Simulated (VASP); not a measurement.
# Si (Fd-3m) in VASP: G0W0 quasiparticle levels with PBE

Aim: the G0W0 quasiparticle levels of Si with PBE.

All numbers are computed with VASP 6.6.1; they aren't measurements. Logs are shortened: lines on timing, memory, paths and dates and some standing lists are left out, and cuts for length are marked.

## 1. The cell of the first run

It takes space group Fd-3m (No. 227, cubic). The conventional cell has a = 5.470 Å, b = 5.470 Å, c = 5.470 Å, α = 90.00°, β = 90.00°, γ = 90.00°. Si (site symmetry -43m) has 4 Si at 2.37 Å within 3.1 Å.

## 2. G0W0 quasiparticle levels, PBE

POSCAR reads:

```
Si
1.0
    0.0000000000      2.7351079786      2.7351079786
    2.7351079786      0.0000000000      2.7351079786
    2.7351079786      2.7351079786      0.0000000000
Si
2
Direct
    0.7500000000      0.7500000000      0.7500000000
    0.5000000000      0.5000000000      0.5000000000
```

INCAR.step1 reads:

```
SYSTEM = Si
ALGO = Normal
EDIFF = 1E-8
ENCUT = 500
GGA = PE
ISMEAR = 0
LASPH = .True.
LCHARG = .False.
LREAL = .False.
LWAVE = .True.
NELM = 60
PREC = Accurate
SIGMA = 0.01
```

INCAR.step2 reads:

```
SYSTEM = Si
ALGO = Exact
EDIFF = 1E-8
ENCUT = 500
GGA = PE
ISMEAR = 0
ISTART = 1
LASPH = .True.
LCHARG = .False.
LOPTICS = .True.
LREAL = .False.
LWAVE = .True.
NBANDS = 70
NELM = 1
PREC = Accurate
SIGMA = 0.01
```

INCAR.step3 reads:

```
SYSTEM = Si
ALGO = EVGW0
EDIFF = 1E-8
ENCUT = 500
ENCUTGW = 80.0
GGA = PE
ISMEAR = 0
ISTART = 1
LASPH = .True.
LCHARG = .False.
LREAL = .False.
LWAVE = .False.
NBANDS = 70
NBANDSGW = 12
NELMGW = 1
NOMEGA = 48
PREC = Accurate
PRECFOCK = Fast
SIGMA = 0.01
```

KPOINTS reads:

```
k-points
0
Gamma
  4 4 4
  0 0 0
```

Potentials or basis: VASP PAW PBE potentials, release 64 (Si_GW).

Started as:

```
$ cat potpaw_PBE.64/Si_GW/POTCAR > POTCAR
$ cp INCAR.step1 INCAR
$ mpirun -np 1 vasp_std > vasp.out
$ cp INCAR.step2 INCAR
$ mpirun -np 1 vasp_std > vasp.out
$ cp INCAR.step3 INCAR
$ mpirun -np 1 vasp_std > vasp.out
```

OUTCAR:

```text
SYSTEM = Si
   EDIFF = 1E-8
   ENCUT = 500
   ENCUTGW = 80.0
   GGA = PE
   ISMEAR = 0
   ISTART = 1
   LASPH = .True.
   LREAL = .False.
   NELMGW = 1
   PREC = Accurate
   PRECFOCK = Fast

 ion  position               nearest neighbor table
   1  0.750  0.750  0.750-   2 2.37   2 2.37   2 2.37   2 2.37
   2  0.500  0.500  0.500-   1 2.37   1 2.37   1 2.37   1 2.37

  LATTYP: Found a face centered cubic cell.
 ALAT       =     5.4702159572

  Lattice vectors:

 A1 = (   0.0000000000,   2.7351079786,   2.7351079786)
 A2 = (   2.7351079786,   0.0000000000,   2.7351079786)
 A3 = (   2.7351079786,   2.7351079786,   0.0000000000)

Analysis of symmetry for initial positions (statically):
=====================================================================
 Subroutine PRICEL returns:
 Original cell was already a primitive cell.

 Routine SETGRP: Setting up the symmetry group for a
 face centered cubic supercell.

 Subroutine GETGRP returns: Found 48 space group operations
 (whereof 24 operations were pure point group operations)
 out of a pool of 48 trial point group operations.

The static configuration has the point symmetry T_d .
 The point group associated with its full space group is O_h .

Analysis of symmetry for dynamics (positions and initial velocities):
=====================================================================
 Subroutine PRICEL returns:
 Original cell was already a primitive cell.

 Routine SETGRP: Setting up the symmetry group for a
 face centered cubic supercell.

 Subroutine GETGRP returns: Found 48 space group operations
 (whereof 24 operations were pure point group operations)
 out of a pool of 48 trial point group operations.

The dynamic configuration has the point symmetry T_d .
 The point group associated with its full space group is O_h .

 Subroutine INISYM returns: Found 48 space group operations
 (whereof 24 operations are pure point group operations),
 and found     1 'primitive' translations

----------------------------------------------------------------------------------------

                                     Primitive cell

  volume of cell :      40.9217

  direct lattice vectors                    reciprocal lattice vectors
     0.000000000  2.735107979  2.735107979    -0.182808139  0.182808139  0.182808139
     2.735107979  0.000000000  2.735107979     0.182808139 -0.182808139  0.182808139
     2.735107979  2.735107979  0.000000000     0.182808139  0.182808139 -0.182808139

  length of vectors
     3.868026798  3.868026798  3.868026798     0.316632985  0.316632985  0.316632985

  position of ions in fractional coordinates (direct lattice)
     0.750000000  0.750000000  0.750000000
     0.500000000  0.500000000  0.500000000

  ion indices of the primitive-cell ions
   primitive index   ion index
                 1           1
                 2           2

----------------------------------------------------------------------------------------

 KPOINTS: k-points

Automatic generation of k-mesh.
 Grid dimensions read from file:
 generate k-points for:    4    4    4

 Generating k-lattice:

  Cartesian coordinates                     Fractional coordinates (reciprocal lattice)
    -0.045702035  0.045702035  0.045702035     0.250000000  0.000000000  0.000000000
     0.045702035 -0.045702035  0.045702035     0.000000000  0.250000000  0.000000000
     0.045702035  0.045702035 -0.045702035     0.000000000  0.000000000  0.250000000

  Length of vectors
     0.079158246  0.079158246  0.079158246

  Shift w.r.t. Gamma in fractional coordinates (k-lattice)
     0.000000000  0.000000000  0.000000000

 Subroutine IBZKPT returns following result:
 ===========================================

 Found      8 irreducible k-points:

 Following reciprocal coordinates:
            Coordinates               Weight
  0.000000  0.000000  0.000000      1.000000
  0.250000  0.000000  0.000000      8.000000
  0.500000  0.000000  0.000000      4.000000
  0.250000  0.250000  0.000000      6.000000
  0.500000  0.250000  0.000000     24.000000
 -0.250000  0.250000  0.000000     12.000000
  0.500000  0.500000  0.000000      3.000000
 -0.250000  0.500000  0.250000      6.000000
   k-points           NKPTS =      8   k-points in BZ     NKDIM =     64   number of bands    NBANDS=     70
   number of dos      NEDOS =    301   number of ions     NIONS =      2
   total plane-waves  NPLWV =  21952
   dimension x,y,z NGX =    28 NGY =   28 NGZ =   28
   dimension x,y,z NGXF=    56 NGYF=   56 NGZF=   56
   ions per type =               2
   NGX,Y,Z   is equivalent  to a cutoff of  12.03, 12.03, 12.03 a.u.
   NGXF,Y,Z  is equivalent  to a cutoff of  24.07, 24.07, 24.07 a.u.
 SYSTEM =  Si
   PREC   = accura    normal or accurate (medium, high low for compatibility)
   ISTART =      1    job   : 0-new  1-cont  2-samecut
   ICHARG =      0    charge: 1-file 2-atom 10-const
   ISPIN  =      1    spin polarized calculation?
   LNONCOLLINEAR =      F non collinear calculations
   LSORBIT =      F    spin-orbit coupling
   LASPH  =      T    aspherical Exc in radial PAW
   ENCUT  =  500.0 eV  36.75 Ry    6.06 a.u.   7.05  7.05  7.05*2*pi/ulx,y,z
   NELM   =     60;   NELMIN=  2; NELMDL=  0     # of ELM steps
   EDIFF  = 0.1E-07   stopping-criterion for ELM
   LREAL  =      F    real-space projection
   EDIFFG = 0.1E-06   stopping-criterion for IOM
   NSW    =      0    number of steps for IOM
   IBRION =     -1    ionic relax: 0-MD 1-quasi-New 2-CG
   NFREE  =      0    steps in history (QN), initial steepest desc. (CG)
   ISIF   =      0    stress and relaxation
   ISYM   =      3    0-nonsym 1-usesym 2-fastsym
   POTIM  = 0.5000    time-step for ionic-motion
   TEBEG  =    0.0;   TEEND  =   0.0 temperature during run
   PSTRESS=    0.0 pullay stress
   NELECT =       8.0000    total number of electrons
   NUPDOWN=      -1.0000    fix difference up-down
   EMIN   =  10.00;   EMAX   =-10.00  energy-range for DOS
   EFERMI =   0.00;   METHOD = LEGACY
   ISMEAR =     0;   SIGMA  =   0.01  broadening in eV -4-tet -1-fermi 0-gaus
   EFERMI_NEDOS =   21; number of points for ismear=-14 and -15
   IALGO  =     38    algorithm
   IMIX   =      4    mixing-type and parameters
     AMIX     =   0.40;   BMIX     =  1.00
     AMIX_MAG =   1.60;   BMIX_MAG =  1.00
  volume/ion in A,a.u.               =      20.46       138.08
  Fermi-wavevector in a.u.,A,eV,Ry     =   0.950139  1.795502 12.282844  0.902764
  Thomas-Fermi vector in A             =   2.078487
   LORBIT       =      0    0 simple, 1 ext, 2 COOP (PROOUT), +10 PAW based schemes
   GGA     = PE    functional components
   LHFCALC =     T    Hartree Fock is set to
   PRECFOCK=fast      Normal, Fast or Accurate (Low or Medium for compatibility)
   ENCUT4O =  -1.0   cutoff for four orbital integrals eV
   NKREDX  =     1    reduce k-point grid by
   NKREDY  =     1    reduce k-point grid by
   NKREDZ  =     1    reduce k-point grid by
   AEXX    =    1.0000 exact exchange contribution
   HFSCREEN=    0.0000 screening length (either q_TF or 0.3 A-1)
   HFSCREENC=   0.0000 screening length for correlation (either q_TF or 0.3 A-1)
   ENCUTFOCK=  -1.0 apply spherical cutoff to Coloumb kernel
   IVDW    =     0    specifies the selected vdW correction
   LEPSILON=     F    determine dielectric tensor
   LRPA    =     F    only Hartree local field effects (RPA)
   LRPAFORCE           =     F    calculate RPA forces
   ENCUTGW             =  80.0    cutoff for response function in eV
   ENCUTGWSOFT         =  64.0    soft cutoff for Coulomb kernel in GW response function in eV
   ENCUTLF             =  -1.0    cutoff for local field effects
   NELMGW              =     1    number of iterations in solving QP/BSE equation
   NELMHF              =     1    number of iterations in the inner HF iteration
   NKREDLFX            =     1    NKREDLFY  =   1   NKREDLFZ  =   1
 non-spin polarized calculation
 Gauss-broadening in eV      SIGMA  =   0.01
  energy-cutoff  :      500.00
  volume of cell :       40.92
 maximum number of plane-waves:      1056
  NGX = 16; NGY = 16; NGZ = 16
   NGX = 15   NGY = 15   NGZ = 15
 maximum number of plane-waves:        70
 NGX is ok and might be reduce to    14

 QP shifts <psi_nk| G(iteration)W_0 |psi_nk>: iteration 1
 for sc-GW calculations column KS-energies equals QP-energies in previous step
 and V_xc(KS)=  KS-energies - (<T + V_ion + V_H > + <T+V_H+V_ion>^1  + <V_x>^1)

 k-point   1 :       0.0000    0.0000    0.0000
  band No.  KS-energies  QP-energies   sigma(KS)   V_xc(KS)     V^pw_x(r,r')   Z            occupation Imag(sigma)

      1      -6.5260      -6.8828     -10.9408     -10.4118     -17.4065       0.6745       2.0000       1.2180
      2       5.2959       5.0187     -11.7266     -11.3617     -12.9681       0.7598       2.0000       0.0791
      3       5.2959       5.0187     -11.7266     -11.3617     -12.9681       0.7598       2.0000       0.0791
      4       5.2959       5.0187     -11.7266     -11.3617     -12.9681       0.7598       2.0000       0.0791
      5       7.8313       8.0998      -9.6926     -10.0480      -5.5357       0.7555       0.0000      -0.0786
      6       7.8313       8.0998      -9.6926     -10.0480      -5.5357       0.7555       0.0000      -0.0786
      7       7.8313       8.0998      -9.6926     -10.0480      -5.5357       0.7555       0.0000      -0.0786
      8       8.4104       8.8592     -10.4376     -11.0380      -5.9103       0.7475       0.0000      -0.0893
      9      12.9873      13.3416      -9.4706      -9.9411      -4.1547       0.7530       0.0000      -0.2404
     10      12.9873      13.3416      -9.4706      -9.9411      -4.1547       0.7530       0.0000      -0.2404
     11      13.1668      13.0277      -7.8262      -7.6454      -2.5610       0.7693       0.0000      -0.3122
     12      16.4502      16.3759      -8.3571      -8.2591      -2.2118       0.7581       0.0000      -0.6049

 k-point   2 :       0.2500    0.0000    0.0000
  band No.  KS-energies  QP-energies   sigma(KS)   V_xc(KS)     V^pw_x(r,r')   Z            occupation Imag(sigma)

      1      -5.7413      -6.0977     -11.0253     -10.4936     -17.1512       0.6704       2.0000       1.0886
      2       1.4010       1.0281     -11.1892     -10.6734     -13.7378       0.7229       2.0000       0.1757
      3       4.5465       4.2400     -11.5292     -11.1233     -12.9276       0.7551       2.0000       0.0826
      4       4.5465       4.2400     -11.5292     -11.1233     -12.9276       0.7551       2.0000       0.0826
      5       7.2389       7.5030      -9.7601     -10.1091      -5.6822       0.7568       0.0000      -0.0708
      6       8.7670       9.0410      -9.7197     -10.0849      -5.2988       0.7503       0.0000      -0.0990
      7       8.7670       9.0410      -9.7197     -10.0849      -5.2988       0.7503       0.0000      -0.0990
      8      12.0344      12.3555     -10.1688     -10.6030      -4.8618       0.7395       0.0000      -0.2378
      9      12.4656      12.7060      -9.2226      -9.5429      -3.9594       0.7503       0.0000      -0.2484
     10      12.4656      12.7060      -9.2226      -9.5429      -3.9594       0.7503       0.0000      -0.2484
     11      14.2114      14.0869      -7.9588      -7.7940      -2.3675       0.7559       0.0000      -0.3831
     12      16.9933      16.9972      -8.5958      -8.6011      -2.5645       0.7394       0.0000      -0.5547
[... 68 lines left out ...]
      1      -2.4578      -2.7975     -11.3151     -10.8267     -15.9583       0.6956       2.0000       0.5775
      2      -2.4578      -2.7975     -11.3151     -10.8267     -15.9583       0.6956       2.0000       0.5775
      3       2.4914       2.0691     -11.1808     -10.6086     -13.3578       0.7380       2.0000       0.1165
      4       2.4914       2.0691     -11.1808     -10.6086     -13.3578       0.7380       2.0000       0.1165
      5       6.0317       6.1102      -8.8120      -8.9138      -4.9904       0.7707       0.0000      -0.0636
      6       6.0317       6.1102      -8.8120      -8.9138      -4.9904       0.7707       0.0000      -0.0636
      7      15.2070      15.5249     -10.2937     -10.7351      -3.7015       0.7203       0.0000      -0.5478
      8      15.2070      15.5249     -10.2937     -10.7351      -3.7015       0.7203       0.0000      -0.5478
      9      16.1957      16.5249      -9.9997     -10.4490      -3.9644       0.7329       0.0000      -0.5425
     10      16.1957      16.5249      -9.9997     -10.4490      -3.9644       0.7329       0.0000      -0.5425
     11      17.7138      18.0212      -9.6413     -10.0559      -3.2616       0.7414       0.0000      -0.7120
     12      17.7138      18.0212      -9.6413     -10.0559      -3.2616       0.7414       0.0000      -0.7120

 k-point   8 :      -0.2500    0.5000    0.2500
  band No.  KS-energies  QP-energies   sigma(KS)   V_xc(KS)     V^pw_x(r,r')   Z            occupation Imag(sigma)

      1      -2.3027      -2.6275     -11.4149     -10.9474     -16.0152       0.6947       2.0000       0.5547
      2      -2.3027      -2.6275     -11.4149     -10.9474     -16.0152       0.6947       2.0000       0.5547
      3       1.5224       1.0755     -10.5841      -9.9745     -12.8490       0.7330       2.0000       0.1483
      4       1.5224       1.0755     -10.5841      -9.9745     -12.8490       0.7330       2.0000       0.1483
      5       9.5583       9.7013      -9.3232      -9.5129      -4.8422       0.7538       0.0000      -0.1155
      6       9.5583       9.7013      -9.3232      -9.5129      -4.8422       0.7538       0.0000      -0.1155
      7      10.2065      10.4993      -9.6864     -10.0806      -4.6734       0.7428       0.0000      -0.1629
      8      10.2065      10.4993      -9.6864     -10.0806      -4.6734       0.7428       0.0000      -0.1629
      9      15.7323      16.0717     -10.1857     -10.6533      -3.8714       0.7259       0.0000      -0.5438
     10      15.7323      16.0717     -10.1857     -10.6533      -3.8714       0.7259       0.0000      -0.5438
     11      18.1435      18.4680      -9.9329     -10.3753      -3.3743       0.7332       0.0000      -0.7464
     12      18.1435      18.4680      -9.9329     -10.3753      -3.3743       0.7332       0.0000      -0.7464
```

It took 2 min on 1 thread of Intel Xeon 8259CL, shared host; peak memory 0.37 GiB.

What came out:

```
Band gap on the k mesh, mean-field level : 0.74 eV, indirect (least direct gap 2.54 eV)
Quasiparticle gap                        : 1.09 eV
Least direct quasiparticle gap           : 3.08 eV
```

Caveat: the k points lie up to 0.50 Å⁻¹ apart; bands, screening cutoff and mesh are small and nothing is extrapolated, so the quasiparticle values aren't converged.
